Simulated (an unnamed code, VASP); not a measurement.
**BaTiO3 in two plane-wave programs**

Wanted: the spread between two codes on one cell, functional and k mesh. The cell is taken from a series of runs on this material, whose earlier steps may have relaxed, scaled, displaced or heated it; both programs get it as it stands.

Method: plane waves, with VASP 6.6.1 beside it; HSE06, in the unnamed code.

### 1. Set-up

The structure is tetragonal, space group P4mm (No. 99). The conventional cell has a = 4.000 Å, b = 4.000 Å, c = 4.018 Å, α = 90.00°, β = 90.00°, γ = 90.00°. Ba has 12 O at 2.79 to 2.88 Å nearest. Nearest to Ti lie 6 O at 1.89 to 2.13 Å. Nearest to O lie 2 Ti at 2.00 Å and 4 Ba at 2.79 to 2.88 Å. Nearest to O lie 2 Ti at 1.89 to 2.13 Å and 4 Ba at 2.83 Å. Farther neighbours and most contacts between anions are not listed.

Coordinates:

```
Ba Ti O
1.0
     3.99980    0.00000    0.00000
     0.00000    3.99980    0.00000
     0.00000    0.00000    4.01800
Ba Ti O
1 1 3
Direct
  0.00000 0.00000 0.00000
  0.50000 0.50000 0.49000
  0.00000 0.50000 0.51700
  0.50000 0.00000 0.51700
  0.50000 0.50000 0.01900
```

### 2. VASP: single point, HSE06

With cell and atoms fixed, the geometry can't cause a difference; cores, projectors, grids and the points listed under the comparison can.

Lines of VASP's logs that name or quote its potential files are left out.

The run reads the wave functions of an earlier VASP run, which isn't shown here.

Input file INCAR:

```
SYSTEM = BaTiO3
PREC = Accurate
ENCUT = 520
EDIFF = 1E-06
NELM = 100
ISMEAR = -1
SIGMA = 0.02
LREAL = .FALSE.
ALGO = Normal
LHFCALC = .TRUE.
AEXX = 0.25
GGA = PE
HFSCREEN = 0.208
LASPH = .TRUE.
NBANDS = 26
PRECFOCK = Fast
LORBIT = 11
LWAVE = .FALSE.
LCHARG = .FALSE.
KPAR = 8
ISIF = 2
```

Input file POSCAR:

```
BaTiO3
1.0
    3.9998000000      0.0000000000      0.0000000000
    0.0000000000      3.9998000000      0.0000000000
    0.0000000000      0.0000000000      4.0180000000
Ba Ti O
1 1 3
Direct
    0.0000000000      0.0000000000      0.0000000000
    0.5000000000      0.5000000000      0.4900000000
    0.0000000000      0.5000000000      0.5170000000
    0.5000000000      0.0000000000      0.5170000000
    0.5000000000      0.5000000000      0.0190000000
```

Input file KPOINTS:

```
Automatic mesh
0
Gamma
4 4 4
0 0 0
```

PAW data sets: Ba_sv, Ti_sv and O (PBE family, release 64).

Started as:

```sh
> mpirun -np 8 vasp_std
```

Numbers of over 12 decimals in the logs are rounded to 6 here.

What it wrote:

```text
[banner, memory and clock lines left out]
running    8 mpi-ranks, on    1 nodes
 distrk:  each k-point on    1 cores,    8 groups
 distr:  one band on    1 cores,    1 groups

 POSCAR found type information on POSCAR BaTiO
 POSCAR found :  3 types and       5 ions
|                                                                             |
|           W    W    AA    RRRRR   N    N  II  N    N   GGGG   !!!           |
|           W    W   A  A   R    R  NN   N  II  NN   N  G    G  !!!           |
|           W    W  A    A  R    R  N N  N  II  N N  N  G       !!!           |
|           W WW W  AAAAAA  RRRRR   N  N N  II  N  N N  G  GGG   !            |
|           WW  WW  A    A  R   R   N   NN  II  N   NN  G    G                |
|           W    W  A    A  R    R  N    N  II  N    N   GGGG   !!!           |
|                                                                             |
|     For optimal performance we recommend to set                             |
|       NCORE = 2 up to number-of-cores-per-socket                            |
|     NCORE specifies how many cores store one orbital (NPAR=cpu/NCORE).      |
|     This setting can greatly improve the performance of VASP for DFT.       |
|     The default, NCORE=1 might be grossly inefficient on modern             |
|     multi-core architectures or massively parallel machines. Do your        |
|     Unfortunately you need to use the default for GW and RPA                |
|     calculations (for HF NCORE is supported but not extensively tested      |
|     yet).                                                                   |
|                                                                             |

 LDA part: xc-table for (Slater+PW92), standard interpolation
 found WAVECAR, reading the header
 POSCAR, INCAR and KPOINTS ok, starting setup
 FFT: planning ... GRIDC
 FFT: planning ... GRID_SOFT
 FFT: planning ... GRID
 reading WAVECAR
 the WAVECAR file was read successfully
 initial charge from wavefunction
 entering main loop
       N       E                     dE             d eps       ncg     rms          rms(c)
DAV:   1    -0.485779494353E+02   -0.48578E+02   -0.19699E+00  1080   0.124E+01    0.342E+00
DAV:   2    -0.483783345699E+02    0.19961E+00   -0.57655E-01  1092   0.969E+00    0.827E-01
DAV:   3    -0.484045627159E+02   -0.26228E-01   -0.60670E-02  1340   0.172E+00    0.779E-01
DAV:   4    -0.483983453064E+02    0.62174E-02   -0.28747E-02  1204   0.167E+00    0.340E-01
DAV:   5    -0.483992247781E+02   -0.87947E-03   -0.19975E-03  1120   0.350E-01    0.183E-01
DAV:   6    -0.483990032744E+02    0.22150E-03   -0.86338E-04  1314   0.267E-01    0.107E-01
DAV:   7    -0.483990245337E+02   -0.21259E-04   -0.14879E-04  1108   0.133E-01    0.694E-02
DAV:   8    -0.483990285444E+02   -0.40107E-05   -0.42205E-05  1252   0.709E-02    0.418E-02
DAV:   9    -0.483990328974E+02   -0.43530E-05   -0.58938E-06  1110   0.242E-02    0.236E-02
DAV:  10    -0.483990356212E+02   -0.27238E-05   -0.30199E-06   960   0.128E-02    0.146E-02
DAV:  11    -0.483990370501E+02   -0.14290E-05   -0.73662E-07   558   0.819E-03    0.918E-03
DAV:  12    -0.483990378470E+02   -0.79681E-06   -0.42986E-07   520   0.552E-03
   1 F= -.48399038E+02 E0= -.48399038E+02  d E =-.388990E-14
```

Parts of OUTCAR (step 2):

```text
ion  position               nearest neighbor table
   1  0.000  0.000  0.000-   3 2.79   4 2.79   3 2.79   4 2.79   5 2.83   5 2.83   5 2.83   5 2.83
                             4 2.88   3 2.88   4 2.88   3 2.88   2 3.45   2 3.45   2 3.45   2 3.45
   2  0.500  0.500  0.490-   5 1.89   4 2.00   3 2.00   4 2.00   3 2.00   5 2.13   1 3.45   1 3.45
                             1 3.45   1 3.45   1 3.49   1 3.49   1 3.49   1 3.49
   3  0.000  0.500  0.517-   2 2.00   2 2.00   1 2.79   1 2.79   1 2.88   1 2.88
   4  0.500  0.000  0.517-   2 2.00   2 2.00   1 2.79   1 2.79   1 2.88   1 2.88
   5  0.500  0.500  0.019-   2 1.89   2 2.13   1 2.83   1 2.83   1 2.83   1 2.83

  LATTYP: Found a simple tetragonal cell.
 ALAT       =     3.9998000000
 C/A-ratio  =     1.0045502275

 Subroutine GETGRP returns: Found  8 space group operations
 (whereof  8 operations were pure point group operations)

The static configuration has the point symmetry C_4v.

 Found     18 irreducible k-points:

   k-points           NKPTS =     18   k-points in BZ     NKDIM =     64   number of bands    NBANDS=     26

   dimension x,y,z NGX =    30 NGY =   30 NGZ =   30
   dimension x,y,z NGXF=    60 NGYF=   60 NGZF=   60

   ENCUT  =  520.0 eV  38.22 Ry    6.18 a.u.   7.44  7.44  7.47*2*pi/ulx,y,z

   NELECT =      40.0000    total number of electrons

 k-points in reciprocal lattice and weights: Automatic mesh
   0.00000000  0.00000000  0.00000000       0.016
   0.25000000  0.00000000  0.00000000       0.062
   0.50000000  0.00000000  0.00000000       0.031
   0.25000000  0.25000000  0.00000000       0.062
   0.50000000  0.25000000  0.00000000       0.062
   0.50000000  0.50000000  0.00000000       0.016
   0.00000000  0.00000000  0.25000000       0.031
   0.25000000  0.00000000  0.25000000       0.125
   0.50000000  0.00000000  0.25000000       0.062
[...]
0.50000000  0.25000000  0.50000000       0.062
   0.50000000  0.50000000  0.50000000       0.016

  exchange ACFDT corr.  =         0.00000000  see jH, gK, PRB 81, 115126

 average (electrostatic) potential at core
       1 -29.3114       2 -72.3003       3 -63.3710       4 -63.3710       5 -63.5021

 E-fermi :   3.4059

 k-point     1 :       0.0000    0.0000    0.0000
  band No.  band energies     occupation
    ...
     16       1.4976      2.00000
     17       1.5906      2.00000
     18       2.5132      2.00000
     19       2.5534      2.00000
     20       2.5534      2.00000
     21       5.9897      0.00000
     22       6.1944      0.00000
     23       6.1944      0.00000
     24       8.1435      0.00000
     25       8.2422      0.00000
    ...

 k-point     2 :       0.2500    0.0000    0.0000
  band No.  band energies     occupation
    ...
     16       1.0823      2.00000
     17       1.1979      2.00000
     18       1.5107      2.00000
     19       2.1435      2.00000
     20       2.2197      2.00000
     21       6.2658      0.00000
     22       7.0060      0.00000
     23       7.0068      0.00000
     24       8.2196      0.00000
     25       9.4556      0.00000
    ...

 k-point     3 :       0.5000    0.0000    0.0000
  band No.  band energies     occupation
    ...
     16       0.7744      2.00000
     17       0.8877      2.00000
     18       0.9910      2.00000
     19       1.8216      2.00000
     20       1.9085      2.00000
     21       6.3515      0.00000
     22       7.8799      0.00000
     23       7.9045      0.00000
     24       8.2062      0.00000
     25      10.2277      0.00000
    ...

  Total       -0.6385163     -0.6385163     -0.3203249      0.0000000      0.0000000      0.0000000
  in kB      -15.9146141    -15.9146141     -7.9838936      0.0000000      0.0000000      0.0000000
  external PRESSURE =     -13.2710406 kB  Pullay stress =       0.0000000 kB

  energy-cutoff  :      520.00
  volume of cell :       64.28
      direct lattice vectors                 reciprocal lattice vectors
     3.999800000  0.000000000  0.000000000     0.250012501  0.000000000  0.000000000
     0.000000000  3.999800000  0.000000000     0.000000000  0.250012501  0.000000000
     0.000000000  0.000000000  4.018000000     0.000000000  0.000000000  0.248880040

 POSITION                                       TOTAL-FORCE (eV/Angst)
 -----------------------------------------------------------------------------------
      0.00000      0.00000      0.00000         0.000000     -0.000000      0.066454
      1.99990      1.99990      1.96882         0.000000      0.000000     -0.323551
      0.00000      1.99990      2.07731        -0.000000     -0.000000     -0.147283
      1.99990      0.00000      2.07731         0.000000     -0.000000     -0.147283
      1.99990      1.99990      0.07634         0.000000     -0.000000      0.551664
 -----------------------------------------------------------------------------------
    total drift:                                0.000005      0.000001     -0.009529

  FREE ENERGIE OF THE ION-ELECTRON SYSTEM (eV)
  ---------------------------------------------------
  free  energy   TOTEN  =       -48.3990378470 eV

  energy  without entropy=      -48.3990378470  energy(sigma->0) =      -48.39903785

 total charge
# of ion       s       p       d       tot
------------------------------------------
    1        2.005   5.658   0.295   7.958
    2        2.215   6.286   1.571  10.072
    3        1.565   3.506   0.000   5.071
    4        1.565   3.506   0.000   5.071
    5        1.568   3.506   0.000   5.074
--------------------------------------------------
tot          8.918  22.462   1.866  33.246

[... 3 further parts left out ...]
```

This run has no spin polarisation, so a moment on Ti, if there is one, isn't seen. Harder data sets than Ba_sv exist (the GW ones), and pressures, volumes and forces can shift noticeably with them.

(Part 1 of 2 ends here.)

[Lines on the potential files, build, host, timing and source positions are cut from VASP's logs without a mark.]

[Logs are printed without paths, hosts, clocks, repeated set-up lines and the standing remarks that a program may print on its own settings, such as how far it seeks lower states.]

[Hosts, paths, dates, database ids (printed as entryN), source tags and the programs' standing remarks are cut or masked in the printed files.]

[VASP runs that did not converge can be left out without a line of their own.]
